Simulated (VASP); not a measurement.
# YRh (P1) in VASP: further runs, part 2 of 2

VASP 6.6.1. The steps go on from the part before.

## 3. Single point, r2SCAN

This run uses another cell than the first one, of 19.42 Å³/atom.

File POSCAR:

```
YRh
1.0
    6.7726010000      0.0000000000      0.0000000000
    0.0000000000      6.7726010000      0.0000000000
    0.0000000000      0.0000000000      3.3863000000
Y Rh
4 4
Direct
    0.2507174127      0.2494492146      0.5025127721
    0.2493175074      0.7494931416      0.5005652187
    0.7443844691      0.2482582393      0.4988255618
    0.7481245389      0.7465196901      0.5008566872
    0.0016870919      0.0021969403      0.0038183268
    0.0004500487      0.5035963288      0.0009777633
    0.5011959216      0.0014818531     -0.0052473201
    0.5013701531      0.5013031183      0.0026840504
```

File INCAR.step1:

```
SYSTEM = YRh
ALGO     = Normal         ! electronic algorithm
EDIFF    = 1E-5           ! SCF threshold, eV
ENCUT    = 440            ! plane-wave cutoff, eV
GGA      = PE             ! functional
GGA_COMPAT= .FALSE.      
ISMEAR   = -1             ! smearing method
LASPH    = .TRUE.         ! aspherical terms in the spheres
LCHARG   = .FALSE.        ! write CHGCAR
LREAL    = .FALSE.        ! projectors in reciprocal space
LWAVE    = .TRUE.         ! write WAVECAR
NBANDS   = 62             ! bands
NELM     = 120            ! most SCF steps
PREC     = Accurate       ! precision mode
SIGMA    = 0.1            ! smearing width, eV
```

File INCAR.step2:

```
SYSTEM = YRh
ALGO     = Normal         ! electronic algorithm
EDIFF    = 1E-6           ! SCF threshold, eV
ENCUT    = 440            ! plane-wave cutoff, eV
GGA_COMPAT= .FALSE.      
ISIF     = 2              ! what is computed and relaxed
ISMEAR   = -1             ! smearing method
ISTART   = 1            
LASPH    = .TRUE.         ! aspherical terms in the spheres
LCHARG   = .FALSE.        ! write CHGCAR
LMIXTAU  = .TRUE.       
LREAL    = .FALSE.        ! projectors in reciprocal space
LWAVE    = .FALSE.        ! write WAVECAR
METAGGA  = R2SCAN         ! meta-GGA
NBANDS   = 62             ! bands
NELM     = 120            ! most SCF steps
PREC     = Accurate       ! precision mode
SIGMA    = 0.1            ! smearing width, eV
```

File KPOINTS:

```
k-points
0
G
  1 1 2
  0 0 0
```

Potentials or basis: VASP PAW PBE potentials, release 64 (Y_sv, Rh_pv).

Started as:

```sh
> cat potpaw_PBE.64/Y_sv/POTCAR potpaw_PBE.64/Rh_pv/POTCAR > POTCAR
> cp INCAR.step1 INCAR
> mpirun -np 1 vasp_std > vasp.out
> cp INCAR.step2 INCAR
> mpirun -np 1 vasp_std > vasp.out
```

OUTCAR:

```text
SYSTEM = YRh
   EDIFF = 1E-6
   ENCUT = 440
   ISIF = 2
   ISMEAR = -1
   ISTART = 1
   LASPH = .TRUE.
   LREAL = .FALSE.
   METAGGA = R2SCAN
   NELM = 120
   PREC = Accurate

 ion  position               nearest neighbor table
   1  0.251  0.249  0.503-   7 2.91   5 2.92   5 2.92   7 2.94   8 2.94   8 2.94   6 2.95   6 2.95
                             3 3.34   2 3.39   2 3.39   3 3.43
   2  0.249  0.749  0.501-   6 2.91   6 2.91   5 2.93   8 2.93   7 2.94   8 2.94   5 2.94   7 2.96
                             4 3.38   1 3.39   1 3.39   4 3.39
   3  0.744  0.248  0.499-   7 2.89   7 2.90   8 2.91   8 2.93   5 2.94   5 2.96   6 2.97   6 2.98
                             1 3.34   4 3.37   4 3.40   1 3.43
   4  0.748  0.747  0.501-   8 2.90   8 2.90   6 2.91   6 2.91   7 2.93   7 2.95   5 2.96   5 2.97
                             3 3.37   2 3.38   2 3.39   3 3.40
   5  0.002  0.002  0.004-   1 2.92   1 2.92   2 2.93   3 2.94   2 2.94   3 2.96   4 2.96   4 2.97

   6  0.000  0.504  0.001-   2 2.91   2 2.91   4 2.91   4 2.91   1 2.95   1 2.95   3 2.97   3 2.98

   7  0.501  0.001  0.995-   3 2.89   3 2.90   1 2.91   4 2.93   2 2.94   1 2.94   4 2.95   2 2.96

   8  0.501  0.501  0.003-   4 2.90   4 2.90   3 2.91   3 2.93   2 2.93   2 2.94   1 2.94   1 2.94

  LATTYP: Found a simple tetragonal cell.
 ALAT       =     6.7726010000
 C/A-ratio  =     0.4999999262

  Lattice vectors:

 A1 = (   6.7726010000,   0.0000000000,   0.0000000000)
 A2 = (   0.0000000000,   6.7726010000,   0.0000000000)
 A3 = (   0.0000000000,   0.0000000000,   3.3863000000)

Analysis of symmetry for initial positions (statically):
=====================================================================
 Subroutine PRICEL returns:
 Original cell was already a primitive cell.

 Routine SETGRP: Setting up the symmetry group for a
 simple tetragonal supercell.

 Subroutine GETGRP returns: Found  1 space group operations
 (whereof  1 operations were pure point group operations)
 out of a pool of 16 trial point group operations.

The static configuration has the point symmetry C_1 .

Analysis of symmetry for dynamics (positions and initial velocities):
=====================================================================
 Subroutine PRICEL returns:
 Original cell was already a primitive cell.

 Routine SETGRP: Setting up the symmetry group for a
 simple tetragonal supercell.

 Subroutine GETGRP returns: Found  1 space group operations
 (whereof  1 operations were pure point group operations)
 out of a pool of 16 trial point group operations.

The dynamic configuration has the point symmetry C_1 .

 Subroutine INISYM returns: Found  1 space group operations
 (whereof  1 operations are pure point group operations),
 and found     1 'primitive' translations

----------------------------------------------------------------------------------------

                                     Primitive cell

  volume of cell :     155.3232

  direct lattice vectors                    reciprocal lattice vectors
     6.772601000  0.000000000  0.000000000     0.147653760  0.000000000  0.000000000
     0.000000000  6.772601000  0.000000000     0.000000000  0.147653760  0.000000000
     0.000000000  0.000000000  3.386300000     0.000000000  0.000000000  0.295307563

  length of vectors
     6.772601000  6.772601000  3.386300000     0.147653760  0.147653760  0.295307563

  position of ions in fractional coordinates (direct lattice)
     0.250717413  0.249449215  0.502512772
     0.249317507  0.749493142  0.500565219
[... 49 lines left out ...]
   number of dos      NEDOS =    301   number of ions     NIONS =      8
   total plane-waves  NPLWV =  55296
   dimension x,y,z NGX =    48 NGY =   48 NGZ =   24
   dimension x,y,z NGXF=    96 NGYF=   96 NGZF=   48
   ions per type =               4   4
   NGX,Y,Z   is equivalent  to a cutoff of  11.78, 11.78, 11.78 a.u.
   NGXF,Y,Z  is equivalent  to a cutoff of  23.56, 23.56, 23.56 a.u.
 SYSTEM =  YRh
   PREC   = accura    normal or accurate (medium, high low for compatibility)
   ISTART =      1    job   : 0-new  1-cont  2-samecut
   ICHARG =      0    charge: 1-file 2-atom 10-const
   ISPIN  =      1    spin polarized calculation?
   LNONCOLLINEAR =      F non collinear calculations
   LSORBIT =      F    spin-orbit coupling
   LASPH  =      T    aspherical Exc in radial PAW
   ENCUT  =  440.0 eV  32.34 Ry    5.69 a.u.  11.58 11.58  5.79*2*pi/ulx,y,z
   NELM   =    120;   NELMIN=  2; NELMDL=  0     # of ELM steps
   EDIFF  = 0.1E-05   stopping-criterion for ELM
   LREAL  =      F    real-space projection
[... 7 lines left out ...]
   TEBEG  =    0.0;   TEEND  =   0.0 temperature during run
   PSTRESS=    0.0 pullay stress
   NELECT =     104.0000    total number of electrons
   NUPDOWN=      -1.0000    fix difference up-down
   EMIN   =  10.00;   EMAX   =-10.00  energy-range for DOS
   EFERMI =   0.00;   METHOD = LEGACY
   ISMEAR =    -1;   SIGMA  =   0.10  broadening in eV -4-tet -1-fermi 0-gaus
   EFERMI_NEDOS =   21; number of points for ismear=-14 and -15
   IALGO  =     38    algorithm
   IMIX   =      4    mixing-type and parameters
     AMIX     =   0.40;   BMIX     =  1.00
     AMIX_MAG =   1.60;   BMIX_MAG =  1.00
  volume/ion in A,a.u.               =      19.42       131.02
  Fermi-wavevector in a.u.,A,eV,Ry     =   1.432211  2.706487 27.908673  2.051230
  Thomas-Fermi vector in A             =   2.551864
   LORBIT       =      0    0 simple, 1 ext, 2 COOP (PROOUT), +10 PAW based schemes
   METAGGA = R2SCAN    functional components
   LHFCALC =     F    Hartree Fock is set to
   AEXX    =    0.0000 exact exchange contribution
   IVDW    =     0    specifies the selected vdW correction
   LEPSILON=     F    determine dielectric tensor
   LRPA    =     F    only Hartree local field effects (RPA)
 non-spin polarized calculation
  energy-cutoff  :      440.00
  volume of cell :      155.32
 maximum number of plane-waves:      3340
 NGX is ok and might be reduce to    48
   NGX = 23   NGY = 23   NGZ = 11

 number of electron     103.9999982 magnetization

 Free energy of the ion-electron system (eV)
  ---------------------------------------------------
  ext. energy  EPLUGINS =         0.00000000
  ---------------------------------------------------
  free energy    TOTEN  =      -180.68927272 eV

  energy without entropy =     -180.39344288  energy(sigma->0) =     -180.54135780

 E-fermi :   7.2970     XC(G=0): -12.5810

 val. band max:        6.5831638059   @ k =   0.0000   0.0000   0.5000
 cond. band min:       7.4342664615   @ k =   0.0000   0.0000   0.5000
 fundamental gap:      0.8511026556
 Fermi energy:         7.2970187966

 k-point     1 :       0.0000    0.0000    0.0000
  band No.  band energies     occupation
      1     -40.0966      2.00000
      2     -40.0950      2.00000
      3     -40.0800      2.00000
      4     -40.0791      2.00000
      5     -40.0476      2.00000
      6     -40.0465      2.00000
[... 54 lines left out ...]
     61       9.5126      0.00000
     62       9.5436      0.00000

 k-point     2 :       0.0000    0.0000    0.5000
  band No.  band energies     occupation
      1     -40.0957      2.00000
      2     -40.0831      2.00000
      3     -40.0819      2.00000
      4     -40.0801      2.00000
      5     -40.0790      2.00000
      6     -40.0752      2.00000
[... 54 lines left out ...]
     61       9.5094      0.00000
     62       9.5156      0.00000

------------------------ aborting loop because EDIFF is reached ----------------------------------------

  FORCE on cell =-STRESS in cart. coord.  units (eV):
  Direction    XX          YY          ZZ          XY          YZ          ZX
  --------------------------------------------------------------------------------------
  -------------------------------------------------------------------------------------
  Total        3.5731480      3.5524811      3.5688021      0.0327668      0.0016971      0.0036322
  in kB       36.8574404     36.6442592     36.8126124      0.3379939      0.0175058      0.0374663
  external PRESSURE =      36.7714373 kB  Pullay stress =       0.0000000 kB

 VOLUME and BASIS-vectors are now :
 -----------------------------------------------------------------------------
  energy-cutoff  :      440.00
  volume of cell :      155.32
      direct lattice vectors                 reciprocal lattice vectors
     6.772601000  0.000000000  0.000000000     0.147653760  0.000000000  0.000000000
     0.000000000  6.772601000  0.000000000     0.000000000  0.147653760  0.000000000
     0.000000000  0.000000000  3.386300000     0.000000000  0.000000000  0.295307563

 POSITION                                       TOTAL-FORCE (eV/Angst)
 -----------------------------------------------------------------------------------
      1.69801      1.68942      1.70166        -0.242984     -0.063875     -0.028650
      1.68853      5.07602      1.69506        -0.114752     -0.049482      0.004433
      5.04142      1.68135      1.68917         0.239054     -0.054645      0.030397
      5.06675      5.05588      1.69605         0.038930      0.071181     -0.003927
      0.01143      0.01488      0.01293         0.062962      0.047101      0.154894
      0.00305      3.41066      0.00331        -0.008659      0.103562     -0.034158
      3.39440      0.01004      3.36853         0.008058      0.007763     -0.241291
      3.39558      3.39513      0.00909         0.017391     -0.061604      0.118302
 -----------------------------------------------------------------------------------
    total drift:                                0.000542      0.000683      0.000074

  FREE ENERGIE OF THE ION-ELECTRON SYSTEM (eV)
  ---------------------------------------------------
  free  energy   TOTEN  =      -180.6892727187 eV

  energy  without entropy=     -180.3934428848  energy(sigma->0) =     -180.54135780
```

It took 5.8 min on 1 thread of Intel Xeon 8259CL, shared host; peak memory 0.24 GiB.

Results:

- Free energy: -180.6893 eV
- Pressure: 3.7 GPa
- Largest force: 0.253 eV/Å
- Band gap on the k mesh: zero (filled and empty bands overlap)

Forces on the atoms (eV/Å):
```
Y   -0.243 -0.064 -0.029
Y   -0.115 -0.049  0.004
Y    0.239 -0.055  0.030
Y    0.039  0.071 -0.004
Rh   0.063  0.047  0.155
Rh  -0.009  0.104 -0.034
Rh   0.008  0.008 -0.241
Rh   0.017 -0.062  0.118
```

Levels at points of the mesh, in eV from the Fermi level:
```tsv
k point	band 49	band 50	band 51	band 52	band 53	band 54
(0.00, 0.00, 0.00)	-1.61	-1.61	-0.77	0.14	0.21	0.21
(0.00, 0.00, 0.50)	-0.77	-0.77	-0.72	-0.71	0.14	0.14
```

Caveat: the k points lie up to 0.93 Å⁻¹ apart, too coarse for converged energies, forces and pressures; the PAW data sets were made with another functional, which shifts forces and pressure a little.

## 4. Single point, r2SCAN

This run uses another cell than the first one, of 19.68 Å³/atom.

File POSCAR:

```
YRh
1.0
    6.8026750000      0.0000000000      0.0000000000
    0.0000000000      6.8026750000      0.0000000000
    0.0000000000      0.0000000000      3.4013380000
Y Rh
4 4
Direct
    0.2506272900      0.2497614541      0.5011580737
    0.2497601311      0.7499114687      0.4997739125
    0.7470950766      0.2488694521      0.4990127415
    0.7489521402      0.7481890580      0.5002840059
    0.0007701382      0.0009203732      0.0016537610
    0.0001869853      0.5014092250      0.0006518023
    0.5007306685      0.0005569868     -0.0025678130
    0.5008653214      0.5007609507      0.0013406489
```

File INCAR.step1:

```
  PREC = Accurate
  ENCUT = 440
  ISMEAR = -1
  SIGMA = 0.1
  LREAL = F
  LASPH = T
  NELM = 120
  NBANDS = 62
  GGA = PE
  ALGO = Normal
  EDIFF = 1E-5
  LWAVE = T
  LCHARG = F
  GGA_COMPAT = F
```

File INCAR.step2:

```
  PREC = Accurate
  ENCUT = 440
  EDIFF = 1E-6
  ISMEAR = -1
  SIGMA = 0.1
  LREAL = F
  LASPH = T
  NELM = 120
  ALGO = Normal
  ISIF = 2
  LWAVE = F
  LCHARG = F
  METAGGA = R2SCAN
  LMIXTAU = T
  NBANDS = 62
  ISTART = 1
  GGA_COMPAT = F
```

File KPOINTS:

```
Automatic mesh
0
Gamma
  1 1 2
```

Started as:

```sh
> cat potpaw_PBE.64/Y_sv/POTCAR potpaw_PBE.64/Rh_pv/POTCAR > POTCAR
> cp INCAR.step1 INCAR
> mpirun -np 1 vasp_std > vasp.out
> cp INCAR.step2 INCAR
> mpirun -np 1 vasp_std > vasp.out
```

Wall time 6.3 min (1 thread of Intel Xeon 8259CL, shared host); peak memory 0.24 GiB.

The run converged. Its results:

| Property | Result |
| --- | --- |
| Free energy | -180.7272 eV |
| Pressure | 2.3 GPa |
| Largest force | 0.142 eV/Å |
| Band gap on the k mesh | zero (filled and empty bands touch) |

Forces in eV/Å, atoms in the order of the input:
```
Y   -0.137 -0.033 -0.018
Y   -0.065 -0.036  0.004
Y    0.126 -0.018  0.015
Y    0.024  0.027 -0.005
Rh   0.035  0.023  0.069
Rh  -0.001  0.039 -0.009
Rh   0.005  0.011 -0.115
Rh   0.013 -0.014  0.059
```

Levels at points of the mesh, in eV from the Fermi level:
| k point | band 47 | band 48 | band 49 | band 50 | band 51 | band 52 | band 53 | band 54 | band 55 | band 56 |
| --- | --- | --- | --- | --- | --- | --- | --- | --- | --- | --- |
| (0.00, 0.00, 0.00) | -1.93 | -1.93 | -1.58 | -1.58 | -0.75 | 0.14 | 0.23 | 0.23 | 0.30 | 0.31 |
| (0.00, 0.00, 0.50) | -1.40 | -1.40 | -0.75 | -0.75 | -0.70 | -0.70 | 0.14 | 0.14 | 0.24 | 0.30 |

Caveat: the k points lie up to 0.92 Å⁻¹ apart, too coarse for converged energies, forces and pressures; the PAW data sets were made with another functional, which shifts forces and pressure a little.

## 5. Overview

```csv
cell,gap on the mesh (eV),pressure (GPa),largest force (eV/Å)
"a = 6.740, b = 6.740, c = 3.370 Å, 8 atoms, atomic positions A",none,5.3,0.38
"a = 6.773, b = 6.773, c = 3.386 Å, 8 atoms, atomic positions B",none,3.7,0.25
"a = 6.803, b = 6.803, c = 3.401 Å, 8 atoms, atomic positions C",none,2.3,0.14
```

Alike in all rows: task single point; level r2SCAN; potentials or basis VASP PAW PBE potentials, release 64 (Y_sv, Rh_pv); no spin polarisation; k mesh 1 × 1 × 2; cutoff (eV) 440; smearing fermi-dirac 0.1 eV.

Caveats: all runs use coarse meshes; the PAW data sets were made with another functional, which shifts forces and pressure a little.

Absolute energies hang on the potentials; compare differences alone.

The gap in the log of VASP goes by the Fermi energy; the results here count the filled bands.